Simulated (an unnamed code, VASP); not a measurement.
## Cross-check of SnTe between VASP and the unnamed code

Wanted: the spread between two codes on one cell, functional and k mesh. The cell is taken from a series of runs on this material, whose earlier steps may have relaxed or scaled it; both programs get it as it stands.

Program: the unnamed code. Level of theory: plane waves, with VASP 6.6.1 beside it; single point at PBEsol. Results are calculated unless marked as measured.

## 1. Set-up

Symmetry: C222_1, No. 20, orthorhombic system. Conventional cell: a = 7.083 Å, b = 7.083 Å, c = 7.083 Å, α = 90.00°, β = 90.00°, γ = 90.00°. Nearest to Sn lie 4 Te at 2.97 to 3.20 Å. Nearest to Te lie 4 Sn at 2.97 to 3.20 Å. Farther neighbours and most contacts between anions are not listed.

Coordinates:

```cif
data_structure
_symmetry_space_group_name_H-M 'C222_1'
_symmetry_Int_Tables_number 20
_cell_length_a 7.0834
_cell_length_b 7.0834
_cell_length_c 7.0834
_cell_angle_alpha 90.000
_cell_angle_beta 90.000
_cell_angle_gamma 90.000
_cell_volume 355.41
loop_
_atom_site_label
_atom_site_type_symbol
_atom_site_symmetry_multiplicity
_atom_site_Wyckoff_symbol
_atom_site_fract_x
_atom_site_fract_y
_atom_site_fract_z
_atom_site_occupancy
Sn1 Sn 4 b 0.50000 0.26703 0.25000 1
Te1 Te 4 a 0.29518 0.00000 0.00000 1
```

## 2. The unnamed code: single point, PBEsol

The unnamed code runs on its PAW soft_1 files.

A single point gives forces, pressure and levels at one fixed geometry, so differences don't come from the geometry; what else differs is listed under the comparison.

input.yaml reads:

```yaml
crystal:
  lattice:
    - [0.0, -3.5416960247, -3.5416960247]
    - [0.0, 3.5416960247, -3.5416960247]
    - [7.0833920494, 0.0, 0.0]
  atoms:
    - { symbol: Sn, position: [0.5170271133, 0.5170271133, 0.5] }
    - { symbol: Sn, position: [-0.0170271133, -0.0170271133, 0.0] }
    - { symbol: Te, position: [0.0451760961, 0.4548239039, 0.25] }
    - { symbol: Te, position: [0.4548239039, 0.0451760961, 0.75] }
kpoints:
  mp_grid: { grid: [8, 8, 6] }
hamiltonian:
  xc: pbesol
  pseudopotentials: { kind: paw, paw: { folder: soft_1 }, xc_functional: pbe }
scf:
  occupations: { method: methfessel_paxton, width: 0.2 }
output:
  forces: true
  stress: true
  eigenvalues: true
```

Command:

```console
$ dft run input.yaml --threads 4 --pin off --max-ram 10240MiB --backend cpu --events-out ev --progress --plain --runs-dir out
```

Numbers of over 12 decimals in the logs are rounded to 6 here.

The log of the run:

```text
Engine: dft, x86_64-unknown-linux-gnu
Pseudopotentials: kind: paw
Pseudopotential: Sn, paw, valence charge 14, recommended cutoff 420 eV (normal), soft_1/Sn.paw
Pseudopotential: Te, paw, valence charge 16, recommended cutoff 420 eV (normal), soft_1/Te.paw
Functional definition: PBEsol
  exchange = pbesol_x
  correlation = pbesol_c
Crystal: 4 atoms, lattice volume = 177.703 Å³
Basis set: ecut = 420 eV, 3531 PW (Γ), exchange–correlation on 72×72×96 points (8 copies of the dense FFT grid, shifted against one another)
Bands: 36, of which v1, the nominal top of the filled ones, is band 30 counted from 1 (29 counted from 0)
Symmetry: 4 space group operations
Space group: C2221 (ITA 20), of the structure as read, at distance tolerance 5.6e-5 Å
k-points: 84 of 384 (time reversal used)
Non-local potential: Sn, projectors of the file, l = 0: 2, l = 1: 2, l = 2: 2, l = 3: 1
Non-local potential: Te, projectors of the file, l = 0: 2, l = 1: 2, l = 2: 2, l = 3: 1
PAW form: soft (Blöchl's): semilocal exchange-correlation on the pseudo side does not see the compensation charge
PAW frozen core: Sn, regenerated for the run's functional, and the local potential with it (the file was generated under x = pbe(κ = 0.804, μ = 0.219515), c = pbe(β = 0.066725))
PAW frozen core: Te, regenerated for the run's functional, and the local potential with it (the file was generated under x = pbe(κ = 0.804, μ = 0.219515), c = pbe(β = 0.066725))
PAW one-centre angular grid: Sn, 590 points (default); XC on 64 Gauss nodes
PAW one-centre angular grid: Te, 590 points (default); XC on 64 Gauss nodes
Initial density: superposition of atomic densities (chi_scale 0.1, normalization cell, long waves kept (reshape's long-wave potential 0.00 eV rms))
Initial wavefunctions: pseudopotential atomic-orbital guess
Functional: x = pbesol(κ = 0.804, μ = 0.123457), c = pbesol(β = 0.046)
SCF iter   1: F=—  HF=-25702.717295 eV  |F-HF|=—  |Δ(HF+E_count)|=         —  Δρ=1.23e-2  dr2=4.63e-1  ethr=3.10e-3  ⟨swp⟩=7.2  Hψ=12551  notcnv=0
preconditioner: auto → Kerker (q_TF=auto, 2.277 Å⁻¹)  [metal: Δε(μ)=0.078 eV  Ē_g=7.288 eV  σ=0.200 eV  W_gap=0.32  n_scr=36 (ndim 8)  ℏωp=12.5 eV  f_vac=0.133  D(μ)=0.08/eV (n_scr^D=0)]
SCF iter   2: F=—  HF=-25702.658510 eV  |F-HF|=—  |Δ(HF+E_count)|=   5.88e-2  S|Δr|=    0.00e0  Δρ=8.11e-3  dr2=2.23e-1  ethr=7.72e-4  ⟨swp⟩=1.3  Hψ=3750  notcnv=0  defer=58
SCF iter   3: F=—  HF=-25702.610826 eV  |F-HF|=—  |Δ(HF+E_count)|=   4.77e-2  S|Δr|=    0.00e0  Δρ=1.75e-3  dr2=1.27e-2  ethr=3.72e-4  ⟨swp⟩=2.0  Hψ=3478  notcnv=0  defer=58
SCF iter   4: F=—  HF=-25702.616209 eV  |F-HF|=—  |Δ(HF+E_count)|=   5.38e-3  S|Δr|=    0.00e0  Δρ=9.50e-4  dr2=3.41e-3  ethr=2.12e-5  ⟨swp⟩=2.0  Hψ=4622  notcnv=0  defer=58
SCF iter   5: F=—  HF=-25702.618114 eV  |F-HF|=—  |Δ(HF+E_count)|=   1.91e-3  S|Δr|=    0.00e0  Δρ=4.08e-4  dr2=8.20e-4  ethr=5.69e-6  ⟨swp⟩=2.0  Hψ=4614  notcnv=0  defer=58
SCF iter   6: F=—  HF=-25702.619369 eV  |F-HF|=—  |Δ(HF+E_count)|=   1.26e-3  S|Δr|=    0.00e0  Δρ=1.41e-4  dr2=5.04e-5  ethr=1.37e-6  ⟨swp⟩=2.0  Hψ=3815  notcnv=0  defer=58
SCF iter   7: F=—  HF=-25702.619513 eV  |F-HF|=—  |Δ(HF+E_count)|=   1.44e-4  S|Δr|=    0.00e0  Δρ=3.38e-5  dr2=3.16e-6  ethr=8.40e-8  ⟨swp⟩=3.0  Hψ=5283  notcnv=0  defer=77
SCF iter   8: F=—  HF=-25702.619520 eV  |F-HF|=—  |Δ(HF+E_count)|=   6.50e-6  S|Δr|=    0.00e0  Δρ=1.23e-5  dr2=5.33e-7  ethr=5.26e-9  ⟨swp⟩=2.8  Hψ=4620  notcnv=0  defer=77
SCF iter   9: F=—  HF=-25702.619521 eV  |F-HF|=—  |Δ(HF+E_count)|=   1.31e-6  S|Δr|=    0.00e0  Δρ=4.90e-6  dr2=1.12e-7  ethr=1.67e-10  ⟨swp⟩=11.0  Hψ=14240  notcnv=0
SCF iter  10: F=-25702.619521 eV  HF=-25702.619521 eV  |F-HF|=3.06e-8  |Δ(HF+E_count)|=   1.29e-7  S|Δr|=    0.00e0  Δρ=2.38e-6  dr2=2.24e-8  ethr=1.67e-10  ⟨swp⟩=5.0  Hψ=9722  notcnv=0
SCF 1 converged in 10 iterations: F = -25702.619521 eV  dr2 = 2.24e-8
  greatest PAW one-centre occupation: 0.998 electrons in one spin orbital (limit 2), on the Te atom at site 2 (counted from 0), in its partial waves of l = 2
SCF converged after 10 iterations
Stability not checked: this state was not tested for a lower state beside it, because cold or Methfessel-Paxton smearing, or corrected tetrahedra, fill the levels in a way that the test cannot read (fill_not_monotonic; see scf.lower_state_search)
Free energy (F): -25702.619521 eV
Harris-Foulkes:  -25702.619521 eV  (|F-HF|=3.06e-8)
Internal energy: -25702.624722 eV  (E = F + TS)
E sigma→0 (E₀):  -25702.620822 eV
Entropy (-TS):   0.005200 eV (1.300 meV/atom)
Fermi energy:    5.429750 eV
Step filling:    the computed levels leave a gap of 0.0248 eV = 0.1 smearing widths at the electron count; against every level under it full and every level over it empty, smearing changes F+E_penalty+E_count by +1.050 meV and its σ→0 estimate by -0.250 meV
--- Per-component energies (eV) ---
  E_band       = -942.172978
  E_kinetic    = 676.195714
  E_local      = -6945.671144  (includes V_loc(G=0)·N_el)
  E_nonlocal   = 431.070815
  E_hartree    = 3346.146136
  E_xc         = -490.263802
  E_vxc        = -361.164387  (∫ρ·V_xc dr)
  E_paw        = -17775.757500  (= ΣΔE_a)
  E_vpaw       = -1434.900033  (= ΣTr[D̂ρ^β])
  E_aug_tail   = 0.000756  (compensation charges beyond the density's cutoff)
  E_ewald      = -4945.664999
  E_core_change = 1.319302  (= ΣΔE_core)
  E_smearing   = 0.005200  (= −TS)
  E_closure    = 0.000000  (closes the sum)
  Σ components = -25702.619521   (vs F -25702.619521, Δ=0.00e0)
--- Forces (eV/Å), atoms counted from 1 ---
  atom   1  Sn     0.00000000     0.00000000    -0.12503744
  atom   2  Sn     0.00000000     0.00000000     0.12503744
  atom   3  Te     0.00000000     0.02612310     0.00000000
  atom   4  Te     0.00000000    -0.02612310     0.00000000
  max |Σ_I F_I| component: 2.78e-17 eV/Å
--- Stress (GPa, compression-positive) ---
       -0.133569       0.000000       0.000000
        0.000000      -0.142657       0.000000
        0.000000       0.000000      -0.646308
  P = ⅓ Tr σ = -0.3075 GPa (-3.075 kbar)
--- Band table (eV; the first three rows and the last of 84) ---
  k-point 0: bands = [... 26 lower, 3.4035, 3.4923, 3.5553, 4.5397, 5.4450, 6.3631, 6.3915, 6.7187, ... 2 higher]
  k-point 1: bands = [... 26 lower, 3.2815, 3.3428, 3.7658, 4.5816, 5.4698, 6.2069, 6.5853, 6.9390, ... 2 higher]
  k-point 2: bands = [... 26 lower, 2.9874, 3.0280, 4.1995, 4.6289, 5.5462, 5.9089, 7.1145, 7.4308, ... 2 higher]
  k-point 83: bands = [... 26 lower, 1.9718, 1.9718, 5.3841, 5.3841, 6.8273, 6.8273, 7.7625, 7.7625, ... 2 higher]
```

It took 6.5 s on 4 threads of Intel Xeon 6975P-C (Granite Rapids), shared host; peak memory 0.71 GiB.

The run ends at a pressure of -0.31 GPa, with forces up to 0.13 eV/Å.

## 3. VASP: single point, PBEsol

The same cell, functional, mesh and smearing now go to VASP, with its own data sets and cutoff.

Lines of VASP's logs that name or quote its potential files are left out.

INCAR reads:

```
SYSTEM = SnTe
PREC = Accurate
ENCUT = 500
EDIFF = 1E-06
NELM = 120
ISMEAR = 1
SIGMA = 0.2
LREAL = .FALSE.
ALGO = Normal
GGA = PS
NBANDS = 26
LORBIT = 11
LWAVE = .FALSE.
LCHARG = .FALSE.
ISIF = 2
LASPH = .TRUE.
GGA_COMPAT = .FALSE.
KPAR = 2
```

POSCAR reads:

```
SnTe
1.0
    0.0000000000     -3.5416960247     -3.5416960247
    0.0000000000      3.5416960247     -3.5416960247
    7.0833920494      0.0000000000      0.0000000000
Sn Te
2 2
Direct
    0.5170271133      0.5170271133      0.5000000000
    0.9829728867      0.9829728867      0.0000000000
    0.0451760961      0.4548239039      0.2500000000
    0.4548239039      0.0451760961      0.7500000000
```

KPOINTS reads:

```
Automatic mesh
0
Gamma
8 8 6
0 0 0
```

PAW data sets: Sn_d and Te (PBE family, release 64).

Command:

```console
$ mpirun -np 2 vasp_std
```

The log of the run:

```text
[banner, memory and clock lines left out]
running    2 mpi-ranks, on    1 nodes
 distrk:  each k-point on    1 cores,    2 groups
 distr:  one band on    1 cores,    1 groups

 POSCAR found type information on POSCAR SnTe
 POSCAR found :  2 types and       4 ions
|                                                                             |
|               ----> ADVICE to this user running VASP <----                  |
|                                                                             |
|     You enforced a specific xc type in the INCAR file but a different       |
|     [... a line on the potential file left out ...]
|     I HOPE YOU KNOW WHAT YOU ARE DOING!                                     |
|                                                                             |

 LDA part: xc-table for (Slater+PW92), standard interpolation
 POSCAR, INCAR and KPOINTS ok, starting setup
 FFT: planning ... GRIDC
 FFT: planning ... GRID_SOFT
 FFT: planning ... GRID
 WAVECAR not read
 entering main loop
       N       E                     dE             d eps       ncg     rms          rms(c)
DAV:   1     0.309116118997E+03    0.30912E+03   -0.17896E+04  4370   0.158E+03
DAV:   2     0.239726626036E+02   -0.28514E+03   -0.28038E+03  4524   0.378E+02
DAV:   3    -0.137440160516E+02   -0.37717E+02   -0.36927E+02  5426   0.142E+02
DAV:   4    -0.154791899258E+02   -0.17352E+01   -0.17280E+01  4860   0.313E+01
DAV:   5    -0.155494996511E+02   -0.70310E-01   -0.70260E-01  6612   0.649E+00    0.692E+00
DAV:   6    -0.152940330603E+02    0.25547E+00   -0.61220E-01  5048   0.400E+00    0.467E+00
DAV:   7    -0.152828201850E+02    0.11213E-01   -0.22104E-01  5372   0.174E+00    0.962E-01
DAV:   8    -0.152796571558E+02    0.31630E-02   -0.32572E-02  4706   0.103E+00    0.543E-01
DAV:   9    -0.152809457033E+02   -0.12885E-02   -0.43420E-03  4544   0.350E-01    0.145E-01
DAV:  10    -0.152808334807E+02    0.11222E-03   -0.70583E-04  5168   0.165E-01    0.521E-02
DAV:  11    -0.152810176276E+02   -0.18415E-03   -0.28264E-04  4706   0.750E-02    0.178E-02
DAV:  12    -0.152810394595E+02   -0.21832E-04   -0.47493E-05  4276   0.322E-02    0.702E-03
DAV:  13    -0.152810419603E+02   -0.25008E-05   -0.43616E-06  4186   0.117E-02    0.741E-03
DAV:  14    -0.152810426934E+02   -0.73315E-06   -0.87758E-07  3216   0.611E-03
   1 F= -.15281043E+02 E0= -.15282794E+02  d E =0.525427E-02
```

From OUTCAR (step 3):

```text
ion  position               nearest neighbor table
   1  0.517  0.517  0.500-   3 2.97   4 2.97   3 3.20   4 3.20
   2  0.983  0.983  0.000-   3 2.97   4 2.97   3 3.20   4 3.20
   3  0.045  0.455  0.250-   1 2.97   2 2.97   2 3.20   1 3.20
   4  0.455  0.045  0.750-   1 2.97   2 2.97   2 3.20   1 3.20

  LATTYP: Found a simple tetragonal cell.
 ALAT       =     5.0087145519
 C/A-ratio  =     1.4142135624

 Subroutine GETGRP returns: Found  4 space group operations
 (whereof  2 operations were pure point group operations)

The static configuration has the point symmetry C_2 .
 The point group associated with its full space group is D_2 .

 Found     84 irreducible k-points:

   k-points           NKPTS =     84   k-points in BZ     NKDIM =     84   number of bands    NBANDS=     26

   dimension x,y,z NGX =    40 NGY =   40 NGZ =   54
   dimension x,y,z NGXF=    80 NGYF=   80 NGZF=  108

   ENCUT  =  500.0 eV  36.75 Ry    6.06 a.u.   9.13  9.13 12.91*2*pi/ulx,y,z

   NELECT =      40.0000    total number of electrons

 k-points in reciprocal lattice and weights: Automatic mesh
   0.00000000  0.00000000  0.00000000       0.003
   0.12500000  0.00000000  0.00000000       0.010
   0.25000000  0.00000000  0.00000000       0.010
   0.37500000  0.00000000  0.00000000       0.010
   0.50000000  0.00000000  0.00000000       0.005
   0.12500000  0.12500000  0.00000000       0.005
  -0.12500000  0.12500000  0.00000000       0.005
   0.25000000  0.12500000  0.00000000       0.010
  -0.12500000  0.25000000  0.00000000       0.010
[...]
0.50000000  0.37500000  0.50000000       0.010
   0.50000000  0.50000000  0.50000000       0.003

 average (electrostatic) potential at core
       1-103.6201       2-103.6201       3 -90.6663       4 -90.6663

 E-fermi :   3.4966

 k-point     1 :       0.0000    0.0000    0.0000
  band No.  band energies     occupation
    ...
     17       1.4706      2.00000
     18       1.5593      2.00000
     19       1.6224      2.00000
     20       2.6084      2.00000
     21       3.5103      0.88435
     22       4.4256     -0.00000
     23       4.4542     -0.00000
     24       4.7816     -0.00000
     25       6.8719     -0.00000
     26       7.6043      0.00000

 k-point     2 :       0.1250    0.0000    0.0000
  band No.  band energies     occupation
    ...
     16       0.2899      2.00000
     17       1.4034      2.00000
     18       1.4805      2.00000
     19       1.6750      2.00000
     20       2.7823      2.00001
     21       3.7951     -0.05596
     22       4.4762     -0.00000
     23       4.6672     -0.00000
     24       4.8378     -0.00000
     25       6.8650     -0.00000
    ...

 k-point     3 :       0.2500    0.0000    0.0000
  band No.  band energies     occupation
    ...
     16       0.3742      2.00000
     17       0.9802      2.00000
     18       1.3906      2.00000
     19       1.9549      2.00000
     20       2.8935      2.00017
     21       4.4657     -0.00000
     22       4.6063     -0.00000
     23       5.1549     -0.00000
     24       5.2203     -0.00000
     25       6.5560     -0.00000
    ...

  Total       -0.1403151     -0.1663245     -0.6994633      0.0000000      0.0000000      0.0000000
  in kB       -1.2650894     -1.4995916     -6.3064024      0.0000000      0.0000000      0.0000000
  external PRESSURE =      -3.0236945 kB  Pullay stress =       0.0000000 kB

  energy-cutoff  :      500.00
  volume of cell :      177.70
      direct lattice vectors                 reciprocal lattice vectors
     0.000000000 -3.541696025 -3.541696025     0.000000000 -0.141175300 -0.141175300
     0.000000000  3.541696025 -3.541696025     0.000000000  0.141175300 -0.141175300
     7.083392049  0.000000000  0.000000000     0.141175300  0.000000000  0.000000000

 POSITION                                       TOTAL-FORCE (eV/Angst)
 -----------------------------------------------------------------------------------
      3.54170      0.00000     -3.66231        -0.000000     -0.000000     -0.133372
      0.00000      0.00000     -6.96278        -0.000000     -0.000000      0.133372
      1.77085      1.45085     -1.77085         0.000000      0.032218      0.000000
      5.31254     -1.45085     -1.77085        -0.000000     -0.032218      0.000000
 -----------------------------------------------------------------------------------
    total drift:                                0.000000      0.000000     -0.000000

  FREE ENERGIE OF THE ION-ELECTRON SYSTEM (eV)
  ---------------------------------------------------
  free  energy   TOTEN  =       -15.2810426934 eV

  energy  without entropy=      -15.2862969659  energy(sigma->0) =      -15.28279412

 total charge
# of ion       s       p       d       tot
------------------------------------------
    1        1.384   0.736   9.965  12.085
    2        1.384   0.736   9.965  12.085
    3        1.392   1.959   0.019   3.370
    4        1.392   1.959   0.019   3.370
--------------------------------------------------
tot          5.552   5.390  19.968  30.910

[... 3 further parts left out ...]
```

The PAW data sets were made with PBE, which is usual practice but a small mismatch for other functionals.

## 4. Side by side

Known differences besides the PAW data sets themselves: the data sets differ in valence electrons: 60 a cell in the unnamed code, 40 in VASP; the data sets hold 60 valence electrons in the unnamed code (PAW soft_1 files) and 40 in VASP; the cutoff is 420 eV in the unnamed code and 500 eV in VASP; the unnamed code makes its cores anew for this functional, VASP keeps those of its PBE data sets. Total energies have different zeros and are not compared.

The two programs side by side:

```
      quantity  unnamed  VASP  difference
pressure (GPa)   -0.31  -0.30       -0.01
```

Forces (eV/Å; atoms numbered as in POSCAR):

```
atom       unnamed x, y, z          VASP x, y, z
 Sn1  0.000, 0.000, -0.125  0.000, 0.000, -0.133
 Sn2   0.000, 0.000, 0.125   0.000, 0.000, 0.133
 Te3   0.000, 0.026, 0.000   0.000, 0.032, 0.000
 Te4  0.000, -0.026, 0.000  0.000, -0.032, 0.000
```

The forces differ by 4.2 meV/Å r.m.s., which is 7.5 % of the r.m.s. force of 0.06 eV/Å (both taken over all components).

## 5. VASP: single point, PBEsol

A single point gives forces, pressure and levels at one fixed geometry, so differences don't come from the geometry; what else differs is listed under the comparison.

INCAR is that of step 3.

POSCAR reads:

```
SnTe
1.0
    0.0000000000     -3.5416960247     -3.5416960247
    0.0000000000      3.5416960247     -3.5416960247
    7.0833920494      0.0000000000      0.0000000000
Sn Te
2 2
Direct
    0.5239443781      0.5239443781      0.5000000000
    0.9760556219      0.9760556219      0.0000000000
    0.0635288852      0.4364711148      0.2500000000
    0.4364711148      0.0635288852      0.7500000000
```

KPOINTS is that of step 3.

Command:

```console
$ mpirun -np 2 vasp_std
```

The log of the run:

```text
[banner, memory and clock lines left out]
running    2 mpi-ranks, on    1 nodes
[...]
[... a notice as in an earlier step ...]

 LDA part: xc-table for (Slater+PW92), standard interpolation
 POSCAR, INCAR and KPOINTS ok, starting setup
[...]
entering main loop
       N       E                     dE             d eps       ncg     rms          rms(c)
DAV:   1     0.309036188786E+03    0.30904E+03   -0.17750E+04  4368   0.161E+03
DAV:   2     0.238623253104E+02   -0.28517E+03   -0.28035E+03  4522   0.380E+02
DAV:   3    -0.138162449429E+02   -0.37679E+02   -0.36892E+02  5506   0.143E+02
DAV:   4    -0.154896777099E+02   -0.16734E+01   -0.16688E+01  4892   0.310E+01
[...]
DAV:  12    -0.152728800237E+02   -0.16809E-04   -0.50617E-05  4382   0.346E-02    0.583E-03
DAV:  13    -0.152728823228E+02   -0.22991E-05   -0.51249E-06  4084   0.127E-02    0.709E-03
DAV:  14    -0.152728828844E+02   -0.56160E-06   -0.80710E-07  3252   0.628E-03
   1 F= -.15272883E+02 E0= -.15274278E+02  d E =0.418526E-02
```

From OUTCAR (step 5):

```text
  Total       -0.2635782     -0.4671354     -1.1143042      0.0000000      0.0000000      0.0000000
  in kB       -2.3764369     -4.2117201    -10.0466319      0.0000000      0.0000000      0.0000000
  external PRESSURE =      -5.5449297 kB  Pullay stress =       0.0000000 kB

 POSITION                                       TOTAL-FORCE (eV/Angst)
 -----------------------------------------------------------------------------------
      3.54170      0.00000     -3.71130        -0.000000      0.000000     -0.201020
      0.00000      0.00000     -6.91378        -0.000000      0.000000      0.201020
      1.77085      1.32085     -1.77085         0.000000      0.167299      0.000000
      5.31254     -1.32085     -1.77085        -0.000000     -0.167299      0.000000
 -----------------------------------------------------------------------------------
    total drift:                               -0.000000     -0.000000     -0.000000

  FREE ENERGIE OF THE ION-ELECTRON SYSTEM (eV)
  ---------------------------------------------------
  free  energy   TOTEN  =       -15.2728828844 eV

  energy  without entropy=      -15.2770681451  energy(sigma->0) =      -15.27427797

[... 2 parts as in an earlier step ...]

[... 1 further part left out ...]
[key lines of the parts left out:]
E-fermi :   3.4775
```

The run ends at a pressure of -0.55 GPa, with forces up to 0.20 eV/Å.

[end of part 1 of 2]

[Lines on the potential files, build, host, timing and source positions are cut from VASP's logs without a mark.]

[Logs are printed without paths, hosts, clocks, repeated set-up lines and the standing remarks that a program may print on its own settings, such as how far it seeks lower states.]

[Hosts, paths, dates, database ids (printed as entryN), source tags and the programs' standing remarks are cut or masked in the printed files.]
